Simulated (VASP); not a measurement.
# CdAg (P4/mmm) in VASP: further runs, part 2 of 2

VASP 6.6.1. The steps go on from the part before.

### Step 3. Single point, r2SCAN (strain +0.0400 x Voigt [1, 1, 0, 0, 0, 0])

Contents of POSCAR:

```
CdAg
1.0
    3.4632000000      0.0000000000      0.0000000000
    0.0000000000      3.4632000000      0.0000000000
    0.0000000000      0.0000000000      3.3300000000
Cd Ag
1 1
Direct
    0.5000000000      0.5000000000      0.5000000000
    0.0000000000      0.0000000000      0.0000000000
```

Contents of INCAR.step1:

```
  PREC = Accurate
  ENCUT = 520
  ISMEAR = 0
  SIGMA = 0.15
  LREAL = F
  LASPH = T
  NELM = 80
  NBANDS = 18
  GGA = PE
  ALGO = Normal
  EDIFF = 1E-4
  LWAVE = T
  LCHARG = F
```

Contents of INCAR.step2:

```
  PREC = Accurate
  ENCUT = 520
  EDIFF = 1E-6
  ISMEAR = 0
  SIGMA = 0.15
  LREAL = F
  LASPH = T
  NELM = 80
  ALGO = Normal
  ISIF = 2
  LWAVE = F
  LCHARG = F
  METAGGA = R2SCAN
  LMIXTAU = T
  NBANDS = 18
  ISTART = 1
```

Contents of KPOINTS:

```
Automatic mesh
0
Gamma
  14 14 14
```

Potentials or basis: VASP PAW PBE potentials, release 64 (Cd, Ag).

Command:

```
$ cat potpaw_PBE.64/Cd/POTCAR potpaw_PBE.64/Ag/POTCAR > POTCAR
$ cp INCAR.step1 INCAR
$ mpirun -np 1 vasp_std > vasp.out
$ cp INCAR.step2 INCAR
$ mpirun -np 1 vasp_std > vasp.out
```

OUTCAR:

```text
PREC = Accurate
   ENCUT = 520
   EDIFF = 1E-6
   ISMEAR = 0
   LREAL = F
   LASPH = T
   NELM = 80
   ISIF = 2
   METAGGA = R2SCAN
   ISTART = 1

 ion  position               nearest neighbor table
   1  0.500  0.500  0.500-   2 2.96   2 2.96   2 2.96   2 2.96   2 2.96   2 2.96   2 2.96   2 2.96

   2  0.000  0.000  0.000-   1 2.96   1 2.96   1 2.96   1 2.96   1 2.96   1 2.96   1 2.96   1 2.96

  LATTYP: Found a simple tetragonal cell.
 ALAT       =     3.4632000000
[... 695 lines left out ...]

------------------------ aborting loop because EDIFF is reached ----------------------------------------

  FORCE on cell =-STRESS in cart. coord.  units (eV):
  Direction    XX          YY          ZZ          XY          YZ          ZX
  --------------------------------------------------------------------------------------
  -------------------------------------------------------------------------------------
  Total       -1.1261766     -1.1261766     -1.0570618      0.0000000      0.0000000      0.0000000
  in kB      -45.1770333    -45.1770333    -42.4044653      0.0000000      0.0000000      0.0000000
  external PRESSURE =     -44.2528440 kB  Pullay stress =       0.0000000 kB

 VOLUME and BASIS-vectors are now :
 -----------------------------------------------------------------------------
  energy-cutoff  :      520.00
  volume of cell :       39.94
      direct lattice vectors                 reciprocal lattice vectors
     3.463200000  0.000000000  0.000000000     0.288750289  0.000000000  0.000000000
     0.000000000  3.463200000  0.000000000     0.000000000  0.288750289  0.000000000
     0.000000000  0.000000000  3.330000000     0.000000000  0.000000000  0.300300300

 POSITION                                       TOTAL-FORCE (eV/Angst)
 -----------------------------------------------------------------------------------
      1.73160      1.73160      1.66500         0.000000      0.000000      0.000000
      0.00000      0.00000      0.00000         0.000000      0.000000      0.000000
 -----------------------------------------------------------------------------------
    total drift:                                0.000000      0.000000      0.000000

  FREE ENERGIE OF THE ION-ELECTRON SYSTEM (eV)
  ---------------------------------------------------
  free  energy   TOTEN  =       -41.5433297630 eV

  energy  without entropy=      -41.5374107596  energy(sigma->0) =      -41.54037026
```

OUTCAR.step1:

```text
PREC = Accurate
   ENCUT = 520
   ISMEAR = 0
   LREAL = F
   LASPH = T
[... 727 lines left out ...]
 -----------------------------------------------------------------------------------
      1.73160      1.73160      1.66500         0.000000      0.000000      0.000000
      0.00000      0.00000      0.00000         0.000000      0.000000      0.000000
 -----------------------------------------------------------------------------------
    total drift:                                0.000000      0.000000      0.000000

  FREE ENERGIE OF THE ION-ELECTRON SYSTEM (eV)
  ---------------------------------------------------
  free  energy   TOTEN  =        -3.5762092893 eV

  energy  without entropy=       -3.5700868770  energy(sigma->0) =       -3.57314808
```

OSZICAR.step1:

```text
N       E                     dE             d eps       ncg     rms          rms(c)
DAV:   1     0.151112619340E+03    0.15111E+03   -0.11852E+04 10552   0.122E+03
DAV:   2    -0.734949377445E+00   -0.15185E+03   -0.14559E+03 10676   0.308E+02
DAV:   3    -0.385266121712E+01   -0.31177E+01   -0.31111E+01 11788   0.508E+01
DAV:   4    -0.386079930927E+01   -0.81381E-02   -0.81375E-02 11020   0.240E+00
DAV:   5    -0.386086141459E+01   -0.62105E-04   -0.62105E-04 11056   0.221E-01    0.524E+00
DAV:   6    -0.359305500393E+01    0.26781E+00   -0.94468E-01 10660   0.984E+00    0.370E+00
DAV:   7    -0.357944515243E+01    0.13610E-01   -0.25687E-02 10696   0.225E+00    0.228E+00
DAV:   8    -0.357621682629E+01    0.32283E-02   -0.82912E-03 10890   0.890E-01    0.242E-01
DAV:   9    -0.357620928932E+01    0.75370E-05   -0.83379E-04 10842   0.379E-01
   1 F= -.35762093E+01 E0= -.35731481E+01  d E =-.612241E-02
```

It took 6.2 min on 1 thread of Intel Xeon Platinum 8488C (Sapphire Rapids), shared host; peak memory 0.34 GiB.

Results:

- Free energy: -41.5433 eV
- Pressure: -4.4 GPa
- Band gap on the k mesh: zero (an odd number of electrons rules out a gap without spin polarisation)

Levels at points of the mesh, in eV from the Fermi level:
```csv
k point,band 9,band 10,band 11,band 12,band 13,band 14,band 15,band 16
"(0.00, 0.00, 0.00)",-4.53,-4.50,-4.50,4.78,4.78,5.89,8.93,10.17
"(0.50, 0.00, 0.00)",-4.98,-4.77,-4.61,-3.08,9.70,10.13,10.72,10.86
"(0.50, 0.50, 0.00)",-4.60,-4.33,-1.39,-1.39,0.86,1.41,11.81,12.52
"(0.00, 0.00, 0.50)",-5.11,-4.66,-4.39,-2.74,10.05,10.05,10.44,10.44
"(0.50, 0.00, 0.50)",-4.62,-4.24,-1.24,-1.15,1.22,1.80,10.98,11.78
"(0.50, 0.50, 0.50)",-4.30,-4.21,2.30,3.92,4.00,4.17,4.17,4.26
```

Caveat: the cell differs from its parent crystal (strain +0.0400 x Voigt [1, 1, 0, 0, 0, 0]); the cell stands under tension; the PAW data sets were made with another functional, which shifts forces and pressure a little.
